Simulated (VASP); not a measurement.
# Gap, carriers and strain in H, part 6 of 8

Aim: the gap of H, the masses at its band edges and their response to strain. The start is a computed cell from the Materials Project.

VASP 6.6.1, plane waves and PAW; the level of theory is named at each step.

So far, least gap on mesh and path (eV): step 3 (bands on a dense mesh) 8.54; step 8 (bands of the strained cell, strain hydrostatic -0.5 %) 8.50; step 10 (bands of the strained cell, strain hydrostatic 0.5 %) 8.57; step 12 (bands of the strained cell, strain along x -0.5 %) 8.52; step 16 (bands of the strained cell) 8.52.

## Step 17: Strained cell, atoms relaxed

Level of this step: PBEsol; plane waves and PAW (H) (VASP).

INCAR reads:

```
SYSTEM = H
PREC = Accurate
ENCUT = 400
EDIFF = 1E-06
NELM = 100
ISMEAR = 0
SIGMA = 0.02
LREAL = .FALSE.
ALGO = Normal
GGA = PS
NBANDS = 7
LORBIT = 11
LWAVE = .FALSE.
LCHARG = .FALSE.
KPAR = 4
IBRION = 2
NSW = 30
ISIF = 2
EDIFFG = -0.003
```

POSCAR reads:

```
H
1.0
   -1.6915340000      1.6999916700      2.0584740000
    1.6915340000     -1.6999916700      2.0584740000
    1.6915340000      1.6999916700     -2.0584740000
H
2
Direct
    0.9076395688      0.9076395688      0.0000000000
    0.0923604312      0.0923604312      0.0000000000
```

KPOINTS reads:

```
Automatic mesh
0
Gamma
12 12 12
0 0 0
```

The projector-augmented-wave data sets are H (PBE family, release 64).

Command:

```
$ mpirun -np 4 vasp_std
```

The program printed:

```text
[... set-up lines as in an earlier step ...]
 entering main loop
       N       E                     dE             d eps       ncg     rms          rms(c)
DAV:   1    -0.671856111417E+01   -0.67186E+01   -0.39000E+02  3948   0.148E+02
DAV:   2    -0.700103078887E+01   -0.28247E+00   -0.28247E+00  5390   0.106E+01
DAV:   3    -0.700131885695E+01   -0.28807E-03   -0.28807E-03  4291   0.321E-01
DAV:   4    -0.700131921114E+01   -0.35418E-06   -0.35418E-06  5880   0.116E-02
[...]
DAV:  10    -0.651660026972E+01   -0.12303E-04   -0.11929E-05  4571   0.200E-02    0.289E-03
DAV:  11    -0.651660274900E+01   -0.24793E-05   -0.26998E-06  4564   0.814E-03    0.294E-04
DAV:  12    -0.651660287162E+01   -0.12262E-06   -0.44213E-08  4599   0.128E-03
   1 F= -.65166029E+01 E0= -.65166029E+01  d E =-.651660E+01
[...]
reached required accuracy - stopping structural energy minimisation
```

Wall time 3 s (4 MPI ranks of Intel Xeon 6975P-C (Granite Rapids), shared host); peak memory 0.5 GiB.

From OUTCAR (step 17):

```text
  Total       -0.0976019     -0.0983124     -0.1208511      0.0000000      0.0000000      0.0000000
  in kB       -6.6044418     -6.6525166     -8.1776449      0.0000000      0.0000000      0.0000000
  external PRESSURE =      -7.1448678 kB  Pullay stress =       0.0000000 kB

 POSITION                                       TOTAL-FORCE (eV/Angst)
 -----------------------------------------------------------------------------------
      0.00000      0.00000      3.73670         0.000000      0.000000      0.002388
      0.00000      0.00000      0.38024        -0.000000     -0.000000     -0.002388
 -----------------------------------------------------------------------------------
    total drift:                                0.000000      0.000000     -0.000000

  FREE ENERGIE OF THE ION-ELECTRON SYSTEM (eV)
  ---------------------------------------------------
  free  energy   TOTEN  =        -6.5166028716 eV

  energy  without entropy=       -6.5166028716  energy(sigma->0) =       -6.51660287

[... 2 parts as in an earlier step ...]

[... 2 further parts left out ...]
[key lines of the parts left out:]
E-fermi :  -7.7182
```

## Step 18: Bands of the strained cell

INCAR: that of step 17 with these lines changed.

```diff
@@ -10,3 +10,3 @@
 GGA = PS
-NBANDS = 7
+NBANDS = 13
 LORBIT = 11
@@ -15,5 +15,2 @@
 KPAR = 4
-IBRION = 2
-NSW = 30
 ISIF = 2
-EDIFFG = -0.003
```

POSCAR is that of step 17.

KPOINTS is that of step 17.

KPOINTS_OPT reads:

```
Line mode
16
Line-mode
Reciprocal
  0.00000000   0.00000000   0.00000000 GAMMA
 -0.41881487   0.41881487   0.41881487 X

 -0.41881487   0.41881487   0.41881487 X
 -0.33932211   0.33932211   0.49830763 L

 -0.33932211   0.33932211   0.49830763 L
  0.00000000   0.00000000   0.50000000 T

  0.00000000   0.00000000   0.50000000 T
  0.25000000   0.25000000   0.25000000 W

  0.25000000   0.25000000   0.25000000 W
  0.00000000   0.50000000   0.00000000 R

  0.00000000   0.50000000   0.00000000 R
  0.41881487   0.58118513  -0.41881487 X1

  0.41881487   0.58118513  -0.41881487 X1
  0.50000000   0.50000000  -0.50000000 Z

  0.50000000   0.50000000  -0.50000000 Z
  0.00000000   0.00000000   0.00000000 GAMMA

  0.00000000   0.00000000   0.00000000 GAMMA
  0.42050724  -0.42050724   0.42050724 Y

  0.42050724  -0.42050724   0.42050724 Y
  0.50000000   0.00000000   0.00000000 S

  0.50000000   0.00000000   0.00000000 S
  0.25000000   0.25000000   0.25000000 W

  0.33932211  -0.33932211   0.50169237 L1
  0.42050724  -0.42050724   0.42050724 Y

  0.57949276   0.42050724  -0.42050724 Y1
  0.50000000   0.50000000  -0.50000000 Z
```

Command:

```
$ mpirun -np 4 vasp_std
```

The program printed:

```text
[... set-up lines as in an earlier step ...]
 entering main loop
       N       E                     dE             d eps       ncg     rms          rms(c)
DAV:   1    -0.575333754397E+01   -0.57533E+01   -0.35729E+02  7328   0.767E+01
DAV:   2    -0.699176534769E+01   -0.12384E+01   -0.12307E+01  9314   0.158E+01
DAV:   3    -0.700131208883E+01   -0.95467E-02   -0.95439E-02  8916   0.955E-01
DAV:   4    -0.700131920233E+01   -0.71135E-05   -0.71135E-05  8288   0.318E-02
[...]
DAV:  10    -0.651660019593E+01   -0.12929E-04   -0.12763E-05  8180   0.127E-02    0.329E-03
DAV:  11    -0.651660273104E+01   -0.25351E-05   -0.25184E-06  8718   0.446E-03    0.437E-04
DAV:  12    -0.651660287057E+01   -0.13953E-06   -0.45263E-08  8490   0.763E-04
   1 F= -.65166029E+01 E0= -.65166029E+01  d E =-.106179E-57
 Start KPOINTS_OPT (optional k-point list driver)
k-point batch [1-208\208]
       N       E                     dE             ncg
DAV:   1    -0.292348670696E+04   -0.18921E+05     5432
DAV:   2    -0.315505140416E+04   -0.23156E+03     7041
DAV:   3    -0.315666713458E+04   -0.16157E+01     6797
DAV:   4    -0.315666804992E+04   -0.91534E-03     6166
DAV:   5    -0.315666805082E+04   -0.89423E-06     6661
```

It took 6 s on 4 MPI ranks; peak memory 0.69 GiB; 22 s of CPU time.

Parts of OUTCAR (step 18):

```text
  Total       -0.0976501     -0.0983607     -0.1208778      0.0000000      0.0000000      0.0000000
  in kB       -6.6076985     -6.6557845     -8.1794502      0.0000000      0.0000000      0.0000000
  external PRESSURE =      -7.1476444 kB  Pullay stress =       0.0000000 kB

 POSITION                                       TOTAL-FORCE (eV/Angst)
 -----------------------------------------------------------------------------------
      0.00000      0.00000      3.73670        -0.000000     -0.000000      0.002383
      0.00000      0.00000      0.38024         0.000000      0.000000     -0.002383
 -----------------------------------------------------------------------------------
    total drift:                                0.000000      0.000000     -0.000000

[... 4 parts as in an earlier step ...]

[... 1 further part left out ...]
[key lines of the parts left out:]
E-fermi :  -7.6539
```

Electronic bands along the path, in eV, zero at the valence-band top; v1 is the highest filled band, c1 the lowest empty one:

```
          point     v1     c1     c2     c3
              Γ  -2.48  13.42  16.65  23.15
0.47 of the way  -1.49  11.61  13.70  20.19
              X  -0.08  10.07  13.25  16.05
0.47 of the way  -0.10  10.13  13.31  14.82
              L  -0.14  10.35  13.24  13.80
0.53 of the way  -0.48  10.96  12.24  14.40
              T  -0.63  10.32  13.66  15.92
0.47 of the way  -0.57  10.80  11.97  15.48
              W  -0.50  10.92  12.51  12.53
0.47 of the way  -0.66   9.40  13.80  15.18
              R  -0.84   8.56  16.62  18.36
0.53 of the way  -0.50   9.40  13.75  17.45
             X1  -0.08  10.07  13.25  16.05
0.53 of the way  -0.02   9.84  14.46  15.79
              Z   0.00   9.77  15.16  15.71
0.47 of the way  -1.19   9.86  17.58  17.69
              Γ  -2.48  13.42  16.65  23.15
0.47 of the way  -1.49  11.60  13.65  20.24
              Y  -0.08  10.06  13.24  16.14
0.47 of the way  -0.51   9.37  13.75  17.53
              S  -0.85   8.53  16.65  18.41
0.53 of the way  -0.67   9.39  13.80  15.22
              W  -0.50  10.92  12.51  12.53
     jump to L1  -0.14  10.35  13.24  13.80
0.53 of the way  -0.09  10.12  13.30  14.85
              Y  -0.08  10.06  13.24  16.14
```

The electronic bands as a text plot (rows in eV, shown from -2.5 to 12.5 only; labels by their first letter):

```
   12.2 |  + + +    +                      +   + + +
   11.6 |   + +    +    ++                      + +
   11.0 |    +      +   +++               +      +
   10.3 |      ++++  +++   +       +     +         +++       +++
    9.7 |                         + +++++             +     +   +
    9.1 |                   ++  ++                     +   +
    8.5 |                     ++                        +++
    7.8 |
    7.2 |
    6.6 |
    6.0 |
    5.3 |
    4.7 |
    4.1 |
    3.5 |
    2.8 |
    2.2 |
    1.6 |
    1.0 |
    0.3 |
   -0.3 |     ********  ****     *******          *****     *****
   -0.9 |    *        **    *****       *        *     *****
   -1.5 |   *                            *      *
   -2.2 |***                              ******
         Γ      X L   T   W   R    X Z      Γ       Y    S   WY|Z
```

The path shows an indirect gap of 8.53 eV (valence top at Z, conduction bottom at S). The least direct gap is 9.38 eV.

## Step 19: Strained cell, atoms relaxed

INCAR: that of step 18 with these lines changed.

```diff
@@ -10,3 +10,3 @@
 GGA = PS
-NBANDS = 13
+NBANDS = 7
 LORBIT = 11
@@ -15,2 +15,5 @@
 KPAR = 4
+IBRION = 2
+NSW = 30
 ISIF = 2
+EDIFFG = -0.003
```

POSCAR reads:

```
H
1.0
   -1.6915340000      1.6915340000      2.0481816300
    1.6915340000     -1.6915340000      2.0481816300
    1.6915340000      1.6915340000     -2.0481816300
H
2
Direct
    0.9076395688      0.9076395688      0.0000000000
    0.0923604312      0.0923604312      0.0000000000
```

KPOINTS is that of step 18.

Command:

```
$ mpirun -np 4 vasp_std
```

The program printed:

```text
[... set-up lines as in an earlier step ...]
 entering main loop
       N       E                     dE             d eps       ncg     rms          rms(c)
DAV:   1    -0.670907314252E+01   -0.67091E+01   -0.41132E+02  2296   0.150E+02
DAV:   2    -0.700590095023E+01   -0.29683E+00   -0.29683E+00  3087   0.107E+01
DAV:   3    -0.700622960843E+01   -0.32866E-03   -0.32866E-03  2450   0.334E-01
DAV:   4    -0.700623007339E+01   -0.46496E-06   -0.46496E-06  3402   0.129E-02
[...]
DAV:  10    -0.651616124624E+01   -0.12052E-04   -0.11846E-05  2597   0.199E-02    0.288E-03
DAV:  11    -0.651616369854E+01   -0.24523E-05   -0.26930E-06  2611   0.813E-03    0.283E-04
DAV:  12    -0.651616381516E+01   -0.11662E-06   -0.42593E-08  2688   0.127E-03
   1 F= -.65161638E+01 E0= -.65161638E+01  d E =-.651616E+01
[...]
N       E                     dE             d eps       ncg     rms          rms(c)
DAV:   1    -0.651551904987E+01    0.64465E-03   -0.40354E-02  2303   0.107E+00    0.930E-02
DAV:   2    -0.651540220259E+01    0.11685E-03   -0.24081E-04  2464   0.805E-02    0.540E-02
DAV:   3    -0.651534913752E+01    0.53065E-04   -0.16877E-04  2401   0.444E-02    0.423E-03
DAV:   4    -0.651534902173E+01    0.11579E-06   -0.23395E-06  2520   0.814E-03
   2 F= -.65153490E+01 E0= -.65153490E+01  d E =0.814793E-03
 trial-energy change:    0.000815  1 .order    0.000787   -0.001456    0.003030
 step:   0.3165(harm=  0.3246)  dis= 0.00188  next Energy=    -6.516393 (dE=-0.230E-03)
[...]
N       E                     dE             d eps       ncg     rms          rms(c)
DAV:   1    -0.651647107583E+01   -0.11219E-02   -0.18749E-02  2303   0.727E-01    0.633E-02
DAV:   2    -0.651641863762E+01    0.52438E-04   -0.11852E-04  2450   0.569E-02    0.369E-02
DAV:   3    -0.651639317871E+01    0.25459E-04   -0.79992E-05  2408   0.306E-02    0.311E-03
DAV:   4    -0.651639326216E+01   -0.83452E-07   -0.11627E-06  2422   0.558E-03
   3 F= -.65163933E+01 E0= -.65163933E+01  d E =-.229447E-03
[...]
reached required accuracy - stopping structural energy minimisation
```

The job ended after 3.2 s (4 MPI ranks; peak memory 0.5 GiB; 11 s of CPU time).

Parts of OUTCAR (step 19):

```text
  Total       -0.0969184     -0.0969184     -0.1172683      0.0000000      0.0000000      0.0000000
  in kB       -6.6241007     -6.6241007     -8.0149601      0.0000000      0.0000000      0.0000000
  external PRESSURE =      -7.0877205 kB  Pullay stress =       0.0000000 kB

 POSITION                                       TOTAL-FORCE (eV/Angst)
 -----------------------------------------------------------------------------------
      0.00000      0.00000      3.71615        -0.000000     -0.000000     -0.000151
      0.00000      0.00000      0.38022         0.000000      0.000000      0.000151
 -----------------------------------------------------------------------------------
    total drift:                                0.000000      0.000000     -0.000000

  FREE ENERGIE OF THE ION-ELECTRON SYSTEM (eV)
  ---------------------------------------------------
  free  energy   TOTEN  =        -6.5163932622 eV

  energy  without entropy=       -6.5163932622  energy(sigma->0) =       -6.51639326

[... 2 parts as in an earlier step ...]

[... 2 further parts left out ...]
[key lines of the parts left out:]
E-fermi :  -7.7171
```

## Step 20: Bands of the strained cell

INCAR: that of step 19 with these lines changed.

```diff
@@ -10,3 +10,3 @@
 GGA = PS
-NBANDS = 7
+NBANDS = 13
 LORBIT = 11
@@ -15,5 +15,2 @@
 KPAR = 4
-IBRION = 2
-NSW = 30
 ISIF = 2
-EDIFFG = -0.003
```

POSCAR reads:

```
H
1.0
   -1.6915340000      1.6915340000      2.0481816300
    1.6915340000     -1.6915340000      2.0481816300
    1.6915340000      1.6915340000     -2.0481816300
H
2
Direct
    0.9071815978      0.9071815978      0.0000000000
    0.0928184022      0.0928184022      0.0000000000
```

KPOINTS is that of step 19.

KPOINTS_OPT reads:

```
Line mode
16
Line-mode
Reciprocal
  0.00000000   0.00000000   0.00000000 GAMMA
  0.00000000   0.00000000   0.50000000 X

  0.00000000   0.00000000   0.50000000 X
 -0.34103153   0.34103153   0.50000000 Y

 -0.34103153   0.34103153   0.50000000 Y
 -0.42051577   0.42051577   0.42051577 S

 -0.42051577   0.42051577   0.42051577 S
  0.00000000   0.00000000   0.00000000 GAMMA

  0.00000000   0.00000000   0.00000000 GAMMA
  0.50000000   0.50000000  -0.50000000 Z

  0.50000000   0.50000000  -0.50000000 Z
  0.42051577   0.57948423  -0.42051577 S1

  0.42051577   0.57948423  -0.42051577 S1
  0.00000000   0.50000000   0.00000000 N

  0.00000000   0.50000000   0.00000000 N
  0.25000000   0.25000000   0.25000000 P

  0.25000000   0.25000000   0.25000000 P
  0.50000000   0.50000000  -0.34103153 Y1

  0.50000000   0.50000000  -0.34103153 Y1
  0.50000000   0.50000000  -0.50000000 Z

  0.00000000   0.00000000   0.50000000 X
  0.25000000   0.25000000   0.25000000 P
```

Command:

```
$ mpirun -np 4 vasp_std
```

The program printed:

```text
[... set-up lines as in an earlier step ...]
 entering main loop
       N       E                     dE             d eps       ncg     rms          rms(c)
DAV:   1    -0.577799940879E+01   -0.57780E+01   -0.39136E+02  4278   0.818E+01
DAV:   2    -0.699097470252E+01   -0.12130E+01   -0.12060E+01  5499   0.157E+01
DAV:   3    -0.699943104766E+01   -0.84563E-02   -0.84536E-02  5078   0.913E-01
DAV:   4    -0.699943745071E+01   -0.64030E-05   -0.64030E-05  4913   0.306E-02
[...]
DAV:  10    -0.651639077874E+01   -0.12655E-04   -0.12188E-05  4743   0.124E-02    0.324E-03
DAV:  11    -0.651639315222E+01   -0.23735E-05   -0.23728E-06  5048   0.432E-03    0.430E-04
DAV:  12    -0.651639328269E+01   -0.13047E-06   -0.43277E-08  4928   0.746E-04
   1 F= -.65163933E+01 E0= -.65163933E+01  d E =-.570543E-44
 Start KPOINTS_OPT (optional k-point list driver)
k-point batch [1-163\176]
       N       E                     dE             ncg
DAV:   1    -0.256968040744E+04   -0.14159E+05     4262
DAV:   2    -0.276877640323E+04   -0.19910E+03     5613
DAV:   3    -0.277031434193E+04   -0.15379E+01     5188
DAV:   4    -0.277031520576E+04   -0.86382E-03     4883
DAV:   5    -0.277031520651E+04   -0.75323E-06     5216
k-point batch [164-176\176]
       N       E                     dE             ncg
DAV:   1     0.107792802214E+05   -0.12524E+04      338
DAV:   2     0.107628688461E+05   -0.16411E+02      445
DAV:   3     0.107627888323E+05   -0.80014E-01      453
DAV:   4     0.107627887811E+05   -0.51201E-04      368
DAV:   5     0.107627887810E+05   -0.65847E-07      471
```

It took 4.2 s on 4 MPI ranks; peak memory 0.62 GiB.

From OUTCAR (step 20):

```text
  Total       -0.0968199     -0.0968199     -0.1176221      0.0000000      0.0000000      0.0000000
  in kB       -6.6173699     -6.6173699     -8.0391420      0.0000000      0.0000000      0.0000000
  external PRESSURE =      -7.0912939 kB  Pullay stress =       0.0000000 kB

 POSITION                                       TOTAL-FORCE (eV/Angst)
 -----------------------------------------------------------------------------------
      0.00000      0.00000      3.71615         0.000000      0.000000      0.000021
      0.00000      0.00000      0.38022        -0.000000     -0.000000     -0.000021
 -----------------------------------------------------------------------------------
    total drift:                               -0.000000     -0.000000      0.000000

  FREE ENERGIE OF THE ION-ELECTRON SYSTEM (eV)
  ---------------------------------------------------
  free  energy   TOTEN  =        -6.5163932827 eV

  energy  without entropy=       -6.5163932827  energy(sigma->0) =       -6.51639328

[... 2 parts as in an earlier step ...]

[... 1 further part left out ...]
[key lines of the parts left out:]
E-fermi :  -7.6528
```

The electronic bands at the labelled points (eV, zero at the valence-band top; v1 is the highest filled band, c1 the lowest empty one):

| point | v1 | c1 | c2 | c3 |
| --- | --- | --- | --- | --- |
| Γ | -2.52 | 13.47 | 16.70 | 23.28 |
| 0.47 of the way | -1.79 | 11.94 | 15.02 | 20.10 |
| X | -0.65 | 10.30 | 13.68 | 15.96 |
| 0.47 of the way | -0.49 | 10.95 | 12.25 | 14.42 |
| Y | -0.14 | 10.35 | 13.26 | 13.82 |
| 0.53 of the way | -0.10 | 10.13 | 13.33 | 14.85 |
| S | -0.08 | 10.07 | 13.28 | 16.10 |
| 0.53 of the way | -1.52 | 11.62 | 13.70 | 20.24 |
| Γ | -2.52 | 13.47 | 16.70 | 23.28 |
| 0.47 of the way | -1.47 | 10.18 | 18.24 | 18.24 |
| Z | 0.00 | 9.78 | 15.18 | 15.78 |
| 0.47 of the way | -0.02 | 9.84 | 14.46 | 15.85 |
| S1 | -0.08 | 10.07 | 13.28 | 16.10 |
| 0.47 of the way | -0.52 | 9.37 | 13.78 | 17.50 |
| N | -0.86 | 8.52 | 16.68 | 18.44 |
| 0.47 of the way | -0.71 | 9.18 | 14.18 | 15.75 |
| P | -0.52 | 10.90 | 12.52 | 12.52 |
| 0.47 of the way | -0.53 | 10.39 | 11.59 | 17.36 |
| Y1 | -0.14 | 10.35 | 13.26 | 13.82 |
| 0.47 of the way | -0.04 | 9.94 | 14.31 | 14.61 |
| Z | 0.00 | 9.78 | 15.18 | 15.78 |
| jump to X | -0.65 | 10.30 | 13.68 | 15.96 |
| 0.53 of the way | -0.57 | 10.93 | 11.73 | 15.07 |
| P | -0.52 | 10.90 | 12.52 | 12.52 |

The electronic bands as a text plot (rows in eV, shown from -2.5 to 12.5 only; labels by their first letter):

```
   12.2 |   +     +      +  +                       +         + +
   11.6 |    +     +    + ++     +                   ++++      +
   11.0 |     +   + +   ++                         ++         + +
   10.3 |      +++   +++          ++     ++       +  ++++++  +
    9.7 |                           +++++  +               ++
    9.1 |                                   +   ++
    8.4 |                                    +++
    7.8 |
    7.2 |
    6.6 |
    5.9 |
    5.3 |
    4.7 |
    4.1 |
    3.4 |
    2.8 |
    2.2 |
    1.6 |
    0.9 |
    0.3 |                               *                   *
   -0.3 |        ********            *** ****     ********** ****
   -1.0 |     ***        *          *        *****
   -1.6 |   **            **      **
   -2.2 |***                ******
         Γ      X    YS        Γ       Z S    N     P     YZ|X  P
```

The path shows an indirect gap of 8.52 eV (valence top at Z, conduction bottom at N). The least direct gap is 9.38 eV.

[end of part 6 of 8]

[Lines on the potential files, build, host, timing and source positions are cut from VASP's logs without a mark.]

[Logs are printed without paths, hosts, clocks, repeated set-up lines and the standing remarks that a program may print on its own settings, such as how far it seeks lower states.]

[Hosts, paths, dates, database ids (printed as entryN), source tags and the programs' standing remarks are cut or masked in the printed files.]

[In band tables of VASP the shares of atoms and orbitals are scaled to a sum of 1 inside the atoms' spheres.]
